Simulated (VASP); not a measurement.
# CaHCl in VASP 6.6.1, single-point calculation

INCAR

```
NBANDS = 27
PREC = Accurate
METAGGA = MS2
LREAL = .FALSE.
ISMEAR = -1
ENCUT = 520
MAGMOM = 1 1 -1 -1 1 -1
LCHARG = .FALSE.
ISPIN = 2
IBRION = -1
EDIFF = 1E-7
NELM = 120
ISIF = 2
LASPH = .TRUE.
SIGMA = 0.02
LWAVE = .FALSE.
NSW = 0
```

KPOINTS

```
KPOINTS created by Atomic Simulation Environment
0
Gamma
6 6 4
0 0 0
```

POSCAR

```
Ca H  Cl
 1.0000000000000000
     3.7989685085070306   -0.0000000000000000    0.0000000000000000
    -0.0000000000000000    3.7989685085070306    0.0000000000000000
     0.0000000000000000    0.0000000000000000    6.8076488517665146
 Ca  H   Cl
   2   2   2
Cartesian
 -0.0000000000000000  1.8994842542535157  1.3176374680740361
  1.8994842542535157 -0.0000000000000000  5.4900113836924787
  0.0000000000000000 -0.0000000000000000 -0.0000000000000000
  1.8994842542535157  1.8994842542535157 -0.0000000000000000
 -0.0000000000000000  1.8994842542535157  4.4310756941202198
  1.8994842542535157 -0.0000000000000000  2.3765731576462952
```

The recommended PBE PAW datasets give the neutral cell 36 valence electrons.

Command

```
mpirun -np 1 vasp_std
```

Problem. Predict the outcome of this run.

Solution. It converged. Results: pressure 1.2 GPa; largest force 0.03 eV/Å; magnetic moment of the cell 0.00 μB.

OSZICAR

```
N       E                     dE             d eps       ncg     rms          rms(c)
DAV:   1     0.282523002361E+03    0.28252E+03   -0.16853E+04  3240   0.124E+03
DAV:   2    -0.255549839553E+02   -0.30808E+03   -0.29861E+03  3813   0.343E+02
DAV:   3    -0.525448549791E+02   -0.26990E+02   -0.26641E+02  5439   0.852E+01
DAV:   4    -0.554601230025E+02   -0.29153E+01   -0.27958E+01  5332   0.206E+01
DAV:   5    -0.555811285840E+02   -0.12101E+00   -0.12034E+00  4484   0.369E+00    0.109E+01
DAV:   6    -0.440671994588E+02    0.11514E+02   -0.84493E+01  4518   0.387E+01    0.879E+00
DAV:   7    -0.441726617048E+02   -0.10546E+00   -0.96331E+00  4077   0.195E+01    0.709E+00
DAV:   8    -0.443170954356E+02   -0.14443E+00   -0.89672E-01  4516   0.591E+00    0.572E+00
DAV:   9    -0.450368956159E+02   -0.71980E+00   -0.35943E+00  4598   0.112E+01    0.305E+00
DAV:  10    -0.450910460217E+02   -0.54150E-01   -0.49600E-01  4580   0.379E+00    0.191E+00
...
DAV:  19    -0.451588048142E+02    0.35461E-04   -0.66807E-06  4492   0.213E-02    0.987E-03
DAV:  20    -0.451588047187E+02    0.95498E-07   -0.16738E-06  4986   0.715E-03    0.301E-03
DAV:  21    -0.451587990593E+02    0.56594E-05   -0.27785E-07  3302   0.345E-03    0.665E-04
DAV:  22    -0.451587947359E+02    0.43233E-05   -0.74952E-08  2631   0.189E-03    0.680E-04
DAV:  23    -0.451587957058E+02   -0.96988E-06   -0.14752E-08  2254   0.884E-04    0.378E-04
DAV:  24    -0.451587949998E+02    0.70600E-06   -0.58506E-09  2168   0.498E-04    0.871E-05
DAV:  25    -0.451587953722E+02   -0.37235E-06   -0.21938E-09  2088   0.312E-04    0.773E-05
DAV:  26    -0.451587952003E+02    0.17190E-06   -0.85967E-10  2055   0.180E-04    0.498E-05
DAV:  27    -0.451587952149E+02   -0.14581E-07   -0.35436E-10  2061   0.112E-04
   1 F= -.45158795E+02 E0= -.45158795E+02  d E =-.199026E-10  mag=     0.0000
```

On sound settings PBE gives a gap of 3.78 eV on its mesh and a pressure of 1.7 GPa for the intended cell.

The VASP run behind this (6 atoms in its input) took 10 min of wall time on one MPI rank of Intel Xeon Platinum 8488C. The host was shared, so the time is rough.
